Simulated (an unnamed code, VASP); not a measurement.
# Cross-check of AlRu between VASP and the unnamed code

Aim: how closely do two programs agree when they are given the same cell, functional and k mesh? The cell is taken from a series of runs on this material, whose earlier steps may have relaxed, scaled, displaced or heated it; both programs get it as it stands.

Calculated with the unnamed code; plane waves, with VASP 6.6.1 beside it; LDA.

### Step 1. Starting point

Symmetry: Cmmm, No. 65, orthorhombic system. The conventional cell has a = 4.094 Å, b = 4.188 Å, c = 2.980 Å, α = 90.00°, β = 90.00°, γ = 90.00°. Nearest to Al lie 8 Ru at 2.53 to 2.57 Å. Ru has 8 Al at 2.53 to 2.57 Å nearest. Farther neighbours are not listed.

Coordinates:

```xyz
2
Lattice="2.9281 -0.0335 0.0000 -0.0335 2.9281 0.0000 0.0000 0.0000 2.9800" Properties=species:S:1:pos:R:3 pbc="T T T"
Al    0.0000    0.0000    0.0000
Ru    1.4473    1.4473    1.4900
```

### Step 2. VASP: zone-centre phonons, LDA

Second derivatives magnify differences that forces hide, and they need a tight electronic threshold.

Lines of VASP's logs that name or quote its potential files are left out.

INCAR

```
SYSTEM = AlRu
PREC = Accurate
ENCUT = 500
EDIFF = 1E-08
NELM = 120
ISMEAR = 1
SIGMA = 0.2
LREAL = .FALSE.
ALGO = Normal
GGA = CA
NBANDS = 14
LASPH = .TRUE.
LORBIT = 11
LWAVE = .FALSE.
LCHARG = .FALSE.
ISIF = 2
IBRION = 8
GGA_COMPAT = .FALSE.
KPAR = 2
```

POSCAR

```
AlRu
1.0
    2.9280678204     -0.0335022252      0.0000000000
   -0.0335022252      2.9280678204      0.0000000000
    0.0000000000      0.0000000000      2.9799650283
Al Ru
1 1
Direct
    0.0000000000      0.0000000000      0.0000000000
    0.5000000000      0.5000000000      0.5000000000
```

KPOINTS

```
Automatic mesh
0
Gamma
16 16 16
0 0 0
```

The projector-augmented-wave data sets are Al and Ru_pv (LDA family, release 64).

On the command line:

```sh
mpirun -np 2 vasp_std
```

Numbers of over 12 decimals in the logs are rounded to 6 here.

Output:

```text
[banner, memory and clock lines left out]
running    2 mpi-ranks, on    1 nodes
 distrk:  each k-point on    1 cores,    2 groups
 distr:  one band on    1 cores,    1 groups

 POSCAR found type information on POSCAR AlRu
 POSCAR found :  2 types and       2 ions
 LDA part: xc-table for (Slater(with rela. corr.)+CA(PZ))
 , standard interpolation
 POSCAR, INCAR and KPOINTS ok, starting setup
 FFT: planning ... GRIDC
 FFT: planning ... GRID_SOFT
 FFT: planning ... GRID
 WAVECAR not read
 entering main loop
       N       E                     dE             d eps       ncg     rms          rms(c)
DAV:   1     0.111856174480E+03    0.11186E+03   -0.92876E+03 19116   0.111E+03
DAV:   2    -0.149687349987E+02   -0.12682E+03   -0.12107E+03 20214   0.318E+02
DAV:   3    -0.168551218286E+02   -0.18864E+01   -0.18751E+01 22488   0.409E+01
DAV:   4    -0.168696273086E+02   -0.14505E-01   -0.14502E-01 23308   0.360E+00
DAV:   5    -0.168698695531E+02   -0.24224E-03   -0.24221E-03 23640   0.388E-01    0.137E+01
DAV:   6    -0.162580776175E+02    0.61179E+00   -0.25387E+00 19518   0.185E+01    0.251E+00
DAV:   7    -0.161892788505E+02    0.68799E-01   -0.20021E-01 19704   0.528E+00    0.235E+00
DAV:   8    -0.161693091705E+02    0.19970E-01   -0.21379E-02 23130   0.111E+00    0.207E-01
DAV:   9    -0.161691657541E+02    0.14342E-03   -0.71393E-04 23154   0.152E-01    0.133E-01
DAV:  10    -0.161691487923E+02    0.16962E-04   -0.38322E-05 22292   0.743E-02    0.148E-02
DAV:  11    -0.161691476942E+02    0.10981E-05   -0.45646E-06 23646   0.264E-02    0.705E-03
DAV:  12    -0.161691476155E+02    0.78761E-07   -0.11657E-07 22810   0.360E-03    0.833E-04
DAV:  13    -0.161691476124E+02    0.30452E-08   -0.41625E-09 17872   0.735E-04
   1 F= -.16169148E+02 E0= -.16168720E+02  d E =-.128195E-02
 Linear response reoptimize wavefunctions to high precision
DAV:   1    -0.161691476124E+02   -0.34106E-11   -0.46309E-10 17484   0.207E-04
 Linear response DOF=           4
 Linear response progress:
  Degree of freedom:   1/  4
       N       E                     dE             d eps       ncg     rms          rms(c)
RMM:   1    -0.656442827717E-02   -0.65644E-02    0.42021E-03 60353   0.114E+00
RMM:   2    -0.609456571347E-02    0.46986E-03   -0.40189E-04 48739   0.149E-01    0.626E-02
RMM:   3    -0.603124605344E-02    0.63320E-04   -0.17418E-04 48240   0.816E-02    0.296E-02
RMM:   4    -0.609597741629E-02   -0.64731E-04   -0.90359E-05 51565   0.549E-02    0.709E-03
RMM:   5    -0.609902541902E-02   -0.30480E-05   -0.25682E-06 49693   0.152E-02    0.189E-03
RMM:   6    -0.610256882149E-02   -0.35434E-05   -0.24295E-07 56801   0.413E-03    0.735E-04
RMM:   7    -0.610108190228E-02    0.14869E-05   -0.25510E-08 53189   0.120E-03    0.106E-04
RMM:   8    -0.610121029849E-02   -0.12840E-06   -0.29475E-09 56060   0.315E-04    0.786E-05
RMM:   9    -0.610129012676E-02   -0.79828E-07   -0.40675E-10 59634   0.898E-05    0.202E-05
RMM:  10    -0.610129514116E-02   -0.50144E-08   -0.40799E-10 58252   0.348E-05    0.389E-06
 first order change of Fermi-energy  -0.17687E-03
 force on displaced ion       1 direction 1 :  -8.644  -0.846   0.000
 Linear response progress:
  Degree of freedom:   2/  4
       N       E                     dE             d eps       ncg     rms          rms(c)
RMM:   1    -0.692699578885E-02   -0.69270E-02    0.58648E-03 33705   0.120E+00
RMM:   2    -0.643491807715E-02    0.49208E-03   -0.43729E-04 27504   0.156E-01    0.657E-02
RMM:   3    -0.635623134918E-02    0.78687E-04   -0.21617E-04 26971   0.883E-02    0.303E-02
RMM:   4    -0.642297137557E-02   -0.66740E-04   -0.10425E-04 28841   0.577E-02    0.742E-03
RMM:   5    -0.642545887769E-02   -0.24875E-05   -0.30399E-06 27708   0.162E-02    0.205E-03
RMM:   6    -0.642977216932E-02   -0.43133E-05   -0.32544E-07 31419   0.456E-03    0.778E-04
RMM:   7    -0.642799861799E-02    0.17736E-05   -0.31125E-08 29789   0.135E-03    0.109E-04
RMM:   8    -0.642810343516E-02   -0.10482E-06   -0.10491E-09 31027   0.340E-04    0.850E-05
RMM:   9    -0.642818753275E-02   -0.84098E-07   -0.49026E-10 33227   0.925E-05    0.156E-05
RMM:  10    -0.642819662788E-02   -0.90951E-08    0.31045E-10 31962   0.410E-05    0.388E-06
 first order change of Fermi-energy  -0.18150E-03
 force on displaced ion       1 direction 3 :  -0.000   0.000  -8.899
 Linear response progress:
  Degree of freedom:   3/  4
       N       E                     dE             d eps       ncg     rms          rms(c)
RMM:   1    -0.529381787582E+00   -0.52938E+00    0.41535E+00 33953   0.643E+01
RMM:   2    -0.639282694658E+00   -0.10990E+00   -0.11938E-01 48406   0.308E+00    0.157E-01
RMM:   3    -0.639458255763E+00   -0.17556E-03   -0.21453E-03 56865   0.363E-01    0.884E-02
RMM:   4    -0.638991171167E+00    0.46708E-03   -0.21809E-04 57700   0.137E-01    0.207E-02
RMM:   5    -0.638920834547E+00    0.70337E-04   -0.16668E-05 61409   0.345E-02    0.978E-03
RMM:   6    -0.638871205541E+00    0.49629E-04   -0.16980E-06 62564   0.103E-02    0.798E-04
RMM:   7    -0.638872870093E+00   -0.16646E-05   -0.30354E-07 64752   0.232E-03    0.363E-04
RMM:   8    -0.638874823243E+00   -0.19532E-05   -0.20595E-07 65293   0.841E-04    0.118E-04
RMM:   9    -0.638875643229E+00   -0.81999E-06   -0.14019E-07 66737   0.407E-04    0.623E-05
RMM:  10    -0.638876713334E+00   -0.10701E-05   -0.78410E-08 66605   0.266E-04    0.742E-06
RMM:  11    -0.638876685605E+00    0.27729E-07   -0.50529E-08 74413   0.161E-04    0.385E-06
RMM:  12    -0.638876613418E+00    0.72187E-07   -0.31338E-08 72801   0.122E-04    0.182E-06
RMM:  13    -0.638876589705E+00    0.23714E-07   -0.21141E-08 73746   0.101E-04    0.872E-07
RMM:  14    -0.638876589848E+00   -0.14316E-09   -0.16366E-08 75429   0.891E-05    0.694E-07
 first order change of Fermi-energy   0.89431E-03
 force on displaced ion       2 direction 1 :  -8.643  -0.844   0.000
 Linear response progress:
  Degree of freedom:   4/  4
       N       E                     dE             d eps       ncg     rms          rms(c)
RMM:   1    -0.533718362376E+00   -0.53372E+00    0.41980E+00 19288   0.641E+01
RMM:   2    -0.643055731217E+00   -0.10934E+00   -0.11894E-01 27323   0.305E+00    0.161E-01
RMM:   3    -0.643278300523E+00   -0.22257E-03   -0.21395E-03 31764   0.356E-01    0.908E-02
RMM:   4    -0.642867032096E+00    0.41127E-03   -0.22031E-04 31890   0.137E-01    0.206E-02
RMM:   5    -0.642789547512E+00    0.77485E-04   -0.18718E-05 34235   0.346E-02    0.103E-02
RMM:   6    -0.642728971906E+00    0.60576E-04   -0.27973E-06 34506   0.102E-02    0.706E-04
RMM:   7    -0.642730831354E+00   -0.18594E-05   -0.18267E-06 36149   0.235E-03    0.358E-04
RMM:   8    -0.642733966265E+00   -0.31349E-05   -0.12280E-06 36562   0.827E-04    0.136E-04
RMM:   9    -0.642734926673E+00   -0.96041E-06   -0.64748E-07 36472   0.440E-04    0.605E-05
RMM:  10    -0.642735998918E+00   -0.10722E-05   -0.23933E-07 37644   0.278E-04    0.702E-06
RMM:  11    -0.642735963067E+00    0.35851E-07   -0.31125E-07 40708   0.159E-04    0.361E-06
RMM:  12    -0.642735882407E+00    0.80660E-07   -0.13632E-07 40296   0.120E-04    0.125E-06
RMM:  13    -0.642735852211E+00    0.30196E-07   -0.83212E-08 40877   0.980E-05    0.879E-07
RMM:  14    -0.642735853016E+00   -0.80434E-09   -0.59302E-08 40522   0.859E-05    0.673E-07
 first order change of Fermi-energy   0.21017E-02
 force on displaced ion       2 direction 3 :   0.000   0.000  -8.898
 Linear response finished
```

Hardware: 2 MPI ranks of Intel Xeon Platinum 8488C (Sapphire Rapids), shared host.

OUTCAR, selected parts (step 2):

```text
ion  position               nearest neighbor table
   1  0.000  0.000  0.000-   2 2.53   2 2.53   2 2.53   2 2.53   2 2.57   2 2.57   2 2.57   2 2.57

  LATTYP: Found a base centered orthorhombic cell.
 ALAT       =     4.0935339219
 B/A-ratio  =     1.0231483614
 C/A-ratio  =     0.7279688126

 Subroutine GETGRP returns: Found  8 space group operations
 (whereof  8 operations were pure point group operations)

The static configuration has the point symmetry D_2h.

 Found    657 irreducible k-points:

   k-points           NKPTS =    657   k-points in BZ     NKDIM =    657   number of bands    NBANDS=     14

   dimension x,y,z NGX =    24 NGY =   24 NGZ =   24
   dimension x,y,z NGXF=    48 NGYF=   48 NGZF=   48

   ENCUT  =  500.0 eV  36.75 Ry    6.06 a.u.   5.34  5.34  5.43*2*pi/ulx,y,z

   NELECT =      17.0000    total number of electrons

 k-points in reciprocal lattice and weights: Automatic mesh
   0.00000000  0.00000000  0.00000000       0.000
   0.06250000  0.00000000  0.00000000       0.001
   0.12500000  0.00000000  0.00000000       0.001
   0.18750000  0.00000000  0.00000000       0.001
   0.25000000  0.00000000  0.00000000       0.001
   0.31250000  0.00000000  0.00000000       0.001
   0.37500000  0.00000000  0.00000000       0.001
   0.43750000  0.00000000  0.00000000       0.001
   0.50000000  0.00000000  0.00000000       0.000
[...]
-0.43750000  0.43750000  0.50000000       0.000
   0.50000000  0.50000000  0.50000000       0.000

 average (electrostatic) potential at core
       1 -66.0673       2 -67.7692

  Total        0.6224431      0.6224431      0.1025589      0.5198344      0.0000000      0.0000000
  in kB       39.0385468     39.0385468      6.4323152     32.6031102      0.0000000      0.0000000
  external PRESSURE =      28.1698029 kB  Pullay stress =       0.0000000 kB

  energy-cutoff  :      500.00
  volume of cell :       25.55
      direct lattice vectors                 reciprocal lattice vectors
     2.928067820 -0.033502225  0.000000000     0.341566860  0.003908123  0.000000000
    -0.033502225  2.928067820  0.000000000     0.003908123  0.341566860  0.000000000
     0.000000000  0.000000000  2.979965028     0.000000000  0.000000000  0.335574408

 POSITION                                       TOTAL-FORCE (eV/Angst)
 -----------------------------------------------------------------------------------
      0.00000      0.00000      0.00000         0.000000      0.000000      0.000000
      1.44728      1.44728      1.48998        -0.000000      0.000000      0.000000
 -----------------------------------------------------------------------------------
    total drift:                                0.000000     -0.000000     -0.000000

 Eigenvectors and eigenvalues of the dynamical matrix
 ----------------------------------------------------

   1 f  =   10.435638 THz    65.569044 2PiTHz  348.095398 cm-1    43.158309 meV
             X         Y         Z           dx          dy          dz
      0.000000  0.000000  0.000000     0.628230    0.628230    0.000000
      1.447283  1.447283  1.489983    -0.324541   -0.324541    0.000000

   2 f  =   10.105700 THz    63.495988 2PiTHz  337.089878 cm-1    41.793799 meV
             X         Y         Z           dx          dy          dz
      0.000000  0.000000  0.000000     0.000000    0.000000    0.888437
      1.447283  1.447283  1.489983     0.000000    0.000000   -0.458999

   3 f  =    9.460052 THz    59.439259 2PiTHz  315.553363 cm-1    39.123613 meV
             X         Y         Z           dx          dy          dz
      0.000000  0.000000  0.000000    -0.628193    0.628193    0.000000
      1.447283  1.447283  1.489983     0.324613   -0.324613    0.000000

   4 f/i=    0.000313 THz     0.001968 2PiTHz    0.010450 cm-1     0.001296 meV
             X         Y         Z           dx          dy          dz
      0.000000  0.000000  0.000000     0.000000    0.000000   -0.458999
      1.447283  1.447283  1.489983     0.000000    0.000000   -0.888437

   5 f/i=    0.000493 THz     0.003095 2PiTHz    0.016431 cm-1     0.002037 meV
             X         Y         Z           dx          dy          dz
      0.000000  0.000000  0.000000    -0.324613    0.324613    0.000000
      1.447283  1.447283  1.489983    -0.628193    0.628193    0.000000

   6 f/i=    0.000651 THz     0.004090 2PiTHz    0.021714 cm-1     0.002692 meV
             X         Y         Z           dx          dy          dz
      0.000000  0.000000  0.000000     0.324541    0.324541    0.000000
      1.447283  1.447283  1.489983     0.628230    0.628230    0.000000

 ELASTIC MODULI CONTR FROM IONIC RELAXATION (kBar)
 Direction    XX          YY          ZZ          XY          YZ          ZX
 --------------------------------------------------------------------------------
 XX           0.0000      0.0000      0.0000      0.0000      0.0000      0.0000
 YY           0.0000      0.0000      0.0000      0.0000      0.0000      0.0000
 ZZ           0.0000      0.0000      0.0000      0.0000      0.0000      0.0000
 XY           0.0000      0.0000      0.0000      0.0000      0.0000      0.0000
 YZ           0.0000      0.0000      0.0000      0.0000      0.0000      0.0000
 ZX           0.0000      0.0000      0.0000      0.0000      0.0000      0.0000
 --------------------------------------------------------------------------------
```

This run has no spin polarisation. Its electron count is odd, so without a moment it is a metal by construction.

[end of part 1 of 2]

[Lines on the potential files, build, host, timing and source positions are cut from VASP's logs without a mark.]

[Logs are printed without paths, hosts, clocks, repeated set-up lines and the standing remarks that a program may print on its own settings, such as how far it seeks lower states.]

[Hosts, paths, dates, database ids (printed as entryN), source tags and the programs' standing remarks are cut or masked in the printed files.]

[VASP runs that did not converge can be left out without a line of their own.]
